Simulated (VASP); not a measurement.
# YSe (Fm-3m) in VASP: single point with PBEsol

Aim: the single point of YSe with PBEsol.

Everything below comes from runs of VASP 6.6.1. Logs are shortened: lines on timing, memory, paths and dates and some standing lists are left out, and cuts for length are marked.

### 1 The cell of the first run

Symmetry: Fm-3m, No. 225, cubic system. The conventional cell has a = 5.703 Å, b = 5.703 Å, c = 5.703 Å, α = 90.00°, β = 90.00°, γ = 90.00°. Within 3.8 Å of Y (site symmetry m-3m) lie 6 Se at 2.85 Å. Within 3.8 Å of Se (site symmetry m-3m) lie 6 Y at 2.85 Å.

### 2 Single point, PBEsol

Contents of INCAR:

```
SYSTEM = YSe
PREC     = Accurate       ! precision mode
ENCUT    = 520            ! plane-wave cutoff, eV
EDIFF    = 1E-6           ! SCF threshold, eV
ISMEAR   = -1             ! smearing method
SIGMA    = 0.03           ! smearing width, eV
LREAL    = .False.        ! projectors in reciprocal space
LASPH    = .True.         ! aspherical terms in the spheres
NELM     = 60             ! most SCF steps
ALGO     = Normal         ! electronic algorithm
ISIF     = 2              ! what is computed and relaxed
LWAVE    = .False.        ! write WAVECAR
LCHARG   = .True.         ! write CHGCAR
GGA      = PS             ! functional
LELF     = .True.         ! ELF
LVHAR    = .True.       
NBANDS   = 16             ! bands
```

Contents of KPOINTS:

```
Automatic mesh
0
Gamma
  7 7 7
  0 0 0
```

Contents of POSCAR:

```
YSe
1.0
    0.0000000000      2.8515000000      2.8515000000
    2.8515000000      0.0000000000      2.8515000000
    2.8515000000      2.8515000000      0.0000000000
Y Se
1 1
Direct
    0.5000000000      0.5000000000      0.5000000000
    0.0000000000      0.0000000000      0.0000000000
```

Potentials or basis: VASP PAW PBE potentials, release 64 (Y_sv, Se).

Run with:

```console
$ cat potpaw_PBE.64/Y_sv/POTCAR potpaw_PBE.64/Se/POTCAR > POTCAR
$ mpirun -np 1 vasp_std > vasp.out
```

OUTCAR:

```text
SYSTEM = YSe
   PREC = Accurate
   ENCUT = 520
   EDIFF = 1E-6
   ISMEAR = -1
   LREAL = .False.
   LASPH = .True.
   NELM = 60
   ISIF = 2
   GGA = PS

 ion  position               nearest neighbor table
   1  0.500  0.500  0.500-   2 2.85   2 2.85   2 2.85   2 2.85   2 2.85   2 2.85
   2  0.000  0.000  0.000-   1 2.85   1 2.85   1 2.85   1 2.85   1 2.85   1 2.85

  LATTYP: Found a face centered cubic cell.
 ALAT       =     5.7030000000

  Lattice vectors:

 A1 = (   0.0000000000,   2.8515000000,   2.8515000000)
 A2 = (   2.8515000000,   0.0000000000,   2.8515000000)
 A3 = (   2.8515000000,   2.8515000000,   0.0000000000)

Analysis of symmetry for initial positions (statically):
=====================================================================
 Subroutine PRICEL returns:
 Original cell was already a primitive cell.

 Routine SETGRP: Setting up the symmetry group for a
 face centered cubic supercell.

 Subroutine GETGRP returns: Found 48 space group operations
 (whereof 48 operations were pure point group operations)
 out of a pool of 48 trial point group operations.

The static configuration has the point symmetry O_h .

Analysis of symmetry for dynamics (positions and initial velocities):
=====================================================================
 Subroutine PRICEL returns:
 Original cell was already a primitive cell.

 Routine SETGRP: Setting up the symmetry group for a
 face centered cubic supercell.

 Subroutine GETGRP returns: Found 48 space group operations
 (whereof 48 operations were pure point group operations)
 out of a pool of 48 trial point group operations.

The dynamic configuration has the point symmetry O_h .

 Subroutine INISYM returns: Found 48 space group operations
 (whereof 48 operations are pure point group operations),
 and found     1 'primitive' translations

----------------------------------------------------------------------------------------

                                     Primitive cell

  volume of cell :      46.3714

  direct lattice vectors                    reciprocal lattice vectors
     0.000000000  2.851500000  2.851500000    -0.175346309  0.175346309  0.175346309
     2.851500000  0.000000000  2.851500000     0.175346309 -0.175346309  0.175346309
     2.851500000  2.851500000  0.000000000     0.175346309  0.175346309 -0.175346309

  length of vectors
     4.032629973  4.032629973  4.032629973     0.303708716  0.303708716  0.303708716

  position of ions in fractional coordinates (direct lattice)
     0.500000000  0.500000000  0.500000000
     0.000000000  0.000000000  0.000000000

  ion indices of the primitive-cell ions
   primitive index   ion index
                 1           1
                 2           2

----------------------------------------------------------------------------------------

 KPOINTS: Automatic mesh

Automatic generation of k-mesh.
 Grid dimensions read from file:
 generate k-points for:    7    7    7

 Generating k-lattice:

  Cartesian coordinates                     Fractional coordinates (reciprocal lattice)
    -0.025049473  0.025049473  0.025049473     0.142857143  0.000000000  0.000000000
     0.025049473 -0.025049473  0.025049473     0.000000000  0.142857143  0.000000000
     0.025049473  0.025049473 -0.025049473     0.000000000  0.000000000  0.142857143

  Length of vectors
     0.043386959  0.043386959  0.043386959

  Shift w.r.t. Gamma in fractional coordinates (k-lattice)
     0.000000000  0.000000000  0.000000000

 Subroutine IBZKPT returns following result:
 ===========================================

 Found     20 irreducible k-points:

 Following reciprocal coordinates:
            Coordinates               Weight
  0.000000  0.000000  0.000000      1.000000
  0.142857  0.000000  0.000000      8.000000
  0.285714  0.000000  0.000000      8.000000
  0.428571  0.000000  0.000000      8.000000
  0.142857  0.142857  0.000000      6.000000
  0.285714  0.142857  0.000000     24.000000
[... 12 lines left out ...]
 -0.428571  0.428571  0.142857     24.000000
 -0.285714  0.428571  0.142857     24.000000
   k-points           NKPTS =     20   k-points in BZ     NKDIM =     20   number of bands    NBANDS=     16
   number of dos      NEDOS =    301   number of ions     NIONS =      2
   total plane-waves  NPLWV =  27000
   dimension x,y,z NGX =    30 NGY =   30 NGZ =   30
   dimension x,y,z NGXF=    60 NGYF=   60 NGZF=   60
   ions per type =               1   1
   NGX,Y,Z   is equivalent  to a cutoff of  12.37, 12.37, 12.37 a.u.
   NGXF,Y,Z  is equivalent  to a cutoff of  24.74, 24.74, 24.74 a.u.
 SYSTEM =  YSe
   PREC   = accura    normal or accurate (medium, high low for compatibility)
   ISTART =      0    job   : 0-new  1-cont  2-samecut
   ICHARG =      2    charge: 1-file 2-atom 10-const
   ISPIN  =      1    spin polarized calculation?
   LNONCOLLINEAR =      F non collinear calculations
   LSORBIT =      F    spin-orbit coupling
   LASPH  =      T    aspherical Exc in radial PAW
   ENCUT  =  520.0 eV  38.22 Ry    6.18 a.u.   7.50  7.50  7.50*2*pi/ulx,y,z
   NELM   =     60;   NELMIN=  2; NELMDL= -5     # of ELM steps
   EDIFF  = 0.1E-05   stopping-criterion for ELM
   LREAL  =      F    real-space projection
[... 7 lines left out ...]
   TEBEG  =    0.0;   TEEND  =   0.0 temperature during run
   PSTRESS=    0.0 pullay stress
   NELECT =      17.0000    total number of electrons
   NUPDOWN=      -1.0000    fix difference up-down
   EMIN   =  10.00;   EMAX   =-10.00  energy-range for DOS
   EFERMI =   0.00;   METHOD = LEGACY
   ISMEAR =    -1;   SIGMA  =   0.03  broadening in eV -4-tet -1-fermi 0-gaus
   EFERMI_NEDOS =   21; number of points for ismear=-14 and -15
   IALGO  =     38    algorithm
   IMIX   =      4    mixing-type and parameters
     AMIX     =   0.40;   BMIX     =  1.00
     AMIX_MAG =   1.60;   BMIX_MAG =  1.00
  volume/ion in A,a.u.               =      23.19       156.46
  Fermi-wavevector in a.u.,A,eV,Ry     =   1.171677  2.214148 18.678433  1.372826
  Thomas-Fermi vector in A             =   2.308117
   LORBIT       =      0    0 simple, 1 ext, 2 COOP (PROOUT), +10 PAW based schemes
   GGA     = PS    functional components
   LHFCALC =     F    Hartree Fock is set to
   AEXX    =    0.0000 exact exchange contribution
   IVDW    =     0    specifies the selected vdW correction
   LEPSILON=     F    determine dielectric tensor
   LRPA    =     F    only Hartree local field effects (RPA)
 non-spin polarized calculation
  energy-cutoff  :      520.00
  volume of cell :       46.37
 maximum number of plane-waves:      1267
 NGX is ok and might be reduce to    30
   NGX = 15   NGY = 15   NGZ = 15

 number of electron      17.0000002 magnetization

 Free energy of the ion-electron system (eV)
  ---------------------------------------------------
  ext. energy  EPLUGINS =         0.00000000
  ---------------------------------------------------
  free energy    TOTEN  =       -14.38123357 eV

  energy without entropy =      -14.37712047  energy(sigma->0) =      -14.37917702

 E-fermi :   6.1092     XC(G=0): -10.4304

 val. band max:        5.9473462334   @ k =   0.1429   0.0000   0.0000
 cond. band min:       6.1331491434   @ k =   0.1429   0.0000   0.0000
 fundamental gap:      0.1858029101
 Fermi energy:         6.1092220501

 k-point     1 :       0.0000    0.0000    0.0000
  band No.  band energies     occupation
      1     -37.4890      2.00000
      2     -17.4806      2.00000
      3     -17.4806      2.00000
      4     -17.4806      2.00000
      5      -9.2070      2.00000
      6       3.0211      2.00000
[... 8 lines left out ...]
     15      12.1452      0.00000
     16      18.2058      0.00000

 k-point     2 :       0.1429    0.0000    0.0000
  band No.  band energies     occupation
      1     -37.4857      2.00000
      2     -17.5425      2.00000
      3     -17.4843      2.00000
      4     -17.4843      2.00000
      5      -9.0141      2.00000
      6       1.8626      2.00000
[... 8 lines left out ...]
     15      12.9314      0.00000
     16      16.2090      0.00000

 k-point     3 :       0.2857    0.0000    0.0000
  band No.  band energies     occupation
      1     -37.4781      2.00000
      2     -17.6760      2.00000
      3     -17.4924      2.00000
      4     -17.4924      2.00000
      5      -8.5537      2.00000
      6       0.2344      2.00000
[... 8 lines left out ...]
     15      13.2991      0.00000
     16      14.4472      0.00000

 k-point     4 :       0.4286    0.0000    0.0000
  band No.  band energies     occupation
      1     -37.4720      2.00000
      2     -17.7781      2.00000
      3     -17.4989      2.00000
      4     -17.4989      2.00000
      5      -8.1452      2.00000
      6      -0.7823      2.00000
[... 8 lines left out ...]
     15      12.4183      0.00000
     16      12.4183      0.00000

 k-point     5 :       0.1429    0.1429    0.0000
  band No.  band energies     occupation
      1     -37.4845      2.00000
      2     -17.5372      2.00000
      3     -17.4971      2.00000
      4     -17.4971      2.00000
      5      -8.9732      2.00000
      6       1.3968      2.00000
[... 8 lines left out ...]
     15      13.2076      0.00000
     16      16.1499      0.00000

 k-point     6 :       0.2857    0.1429    0.0000
  band No.  band energies     occupation
      1     -37.4784      2.00000
      2     -17.6320      2.00000
      3     -17.5109      2.00000
      4     -17.5050      2.00000
      5      -8.6621      2.00000
      6       0.4396      2.00000
[... 8 lines left out ...]
     15      13.5178      0.00000
     16      14.4485      0.00000

 k-point     7 :       0.4286    0.1429    0.0000
  band No.  band energies     occupation
      1     -37.4718      2.00000
      2     -17.7335      2.00000
      3     -17.5204      2.00000
      4     -17.5155      2.00000
      5      -8.2933      2.00000
      6      -0.3509      2.00000
[... 8 lines left out ...]
     15      12.4056      0.00000
     16      13.2743      0.00000

 k-point     8 :      -0.4286    0.1429    0.0000
  band No.  band energies     occupation
      1     -37.4698      2.00000
      2     -17.7640      2.00000
      3     -17.5362      2.00000
      4     -17.5073      2.00000
      5      -8.1540      2.00000
      6      -0.6348      2.00000
[... 8 lines left out ...]
     15      12.7510      0.00000
     16      13.0113      0.00000

 k-point     9 :      -0.2857    0.1429    0.0000
  band No.  band energies     occupation
      1     -37.4738      2.00000
      2     -17.7059      2.00000
      3     -17.5372      2.00000
      4     -17.4925      2.00000
      5      -8.3707      2.00000
      6      -0.1803      2.00000
[... 8 lines left out ...]
     15      13.4472      0.00000
     16      13.7630      0.00000
[... 96 lines left out ...]
 k-point    15 :       0.4286    0.4286    0.0000
  band No.  band energies     occupation
      1     -37.4664      2.00000
      2     -17.6940      2.00000
      3     -17.5639      2.00000
      4     -17.5639      2.00000
      5      -8.5735      2.00000
      6       0.4201      2.00000
[... 8 lines left out ...]
     15      13.7564      0.00000
     16      15.8428      0.00000

 k-point    16 :      -0.4286    0.4286    0.0000
  band No.  band energies     occupation
      1     -37.4653      2.00000
      2     -17.6876      2.00000
      3     -17.5969      2.00000
      4     -17.5594      2.00000
      5      -8.5049      2.00000
      6       0.5879      2.00000
[... 8 lines left out ...]
     15      13.3091      0.00000
     16      15.3679      0.00000

 k-point    17 :       0.4286    0.2857    0.1429
  band No.  band energies     occupation
      1     -37.4727      2.00000
      2     -17.6773      2.00000
      3     -17.5557      2.00000
      4     -17.5122      2.00000
      5      -8.4512      2.00000
      6       0.0270      2.00000
[... 8 lines left out ...]
     15      12.6470      0.00000
     16      13.7274      0.00000

 k-point    18 :      -0.4286    0.2857    0.1429
  band No.  band energies     occupation
      1     -37.4682      2.00000
      2     -17.7126      2.00000
      3     -17.5806      2.00000
      4     -17.5290      2.00000
      5      -8.2804      2.00000
      6      -0.1263      2.00000
[... 8 lines left out ...]
     15      12.7417      0.00000
     16      13.4907      0.00000

 k-point    19 :      -0.4286    0.4286    0.1429
  band No.  band energies     occupation
      1     -37.4662      2.00000
      2     -17.6818      2.00000
      3     -17.5884      2.00000
      4     -17.5677      2.00000
      5      -8.4362      2.00000
      6       0.4367      2.00000
[... 8 lines left out ...]
     15      13.1295      0.00000
     16      14.5586      0.00000

 k-point    20 :      -0.2857    0.4286    0.1429
  band No.  band energies     occupation
      1     -37.4657      2.00000
      2     -17.6490      2.00000
      3     -17.6436      2.00000
      4     -17.5604      2.00000
      5      -8.3463      2.00000
      6       0.5002      2.00000
[... 8 lines left out ...]
     15      13.3429      0.00000
     16      13.5895      0.00000

------------------------ aborting loop because EDIFF is reached ----------------------------------------

  FORCE on cell =-STRESS in cart. coord.  units (eV):
  Direction    XX          YY          ZZ          XY          YZ          ZX
  --------------------------------------------------------------------------------------
  -------------------------------------------------------------------------------------
  Total       -0.1348572     -0.1348572     -0.1348572      0.0000000      0.0000000      0.0000000
  in kB       -4.6594487     -4.6594487     -4.6594487      0.0000000      0.0000000      0.0000000
  external PRESSURE =      -4.6594487 kB  Pullay stress =       0.0000000 kB

 VOLUME and BASIS-vectors are now :
 -----------------------------------------------------------------------------
  energy-cutoff  :      520.00
  volume of cell :       46.37
      direct lattice vectors                 reciprocal lattice vectors
     0.000000000  2.851500000  2.851500000    -0.175346309  0.175346309  0.175346309
     2.851500000  0.000000000  2.851500000     0.175346309 -0.175346309  0.175346309
     2.851500000  2.851500000  0.000000000     0.175346309  0.175346309 -0.175346309

 POSITION                                       TOTAL-FORCE (eV/Angst)
 -----------------------------------------------------------------------------------
      2.85150      2.85150      2.85150        -0.000000     -0.000000     -0.000000
      0.00000      0.00000      0.00000         0.000000      0.000000      0.000000
 -----------------------------------------------------------------------------------
    total drift:                                0.000000     -0.000000      0.000000

  FREE ENERGIE OF THE ION-ELECTRON SYSTEM (eV)
  ---------------------------------------------------
  free  energy   TOTEN  =       -14.3812335667 eV

  energy  without entropy=      -14.3771204745  energy(sigma->0) =      -14.37917702
```

Run time: 38 s. Hardware: 1 thread of AMD EPYC, shared host; peak memory 0.16 GiB.

Results:

```
Free energy            : -14.3812 eV
Pressure               : -0.5 GPa
Band gap on the k mesh : zero (an odd number of electrons rules out a gap without spin polarisation)
```

Caveat: the PAW data sets were made with another functional, which shifts forces and pressure a little.
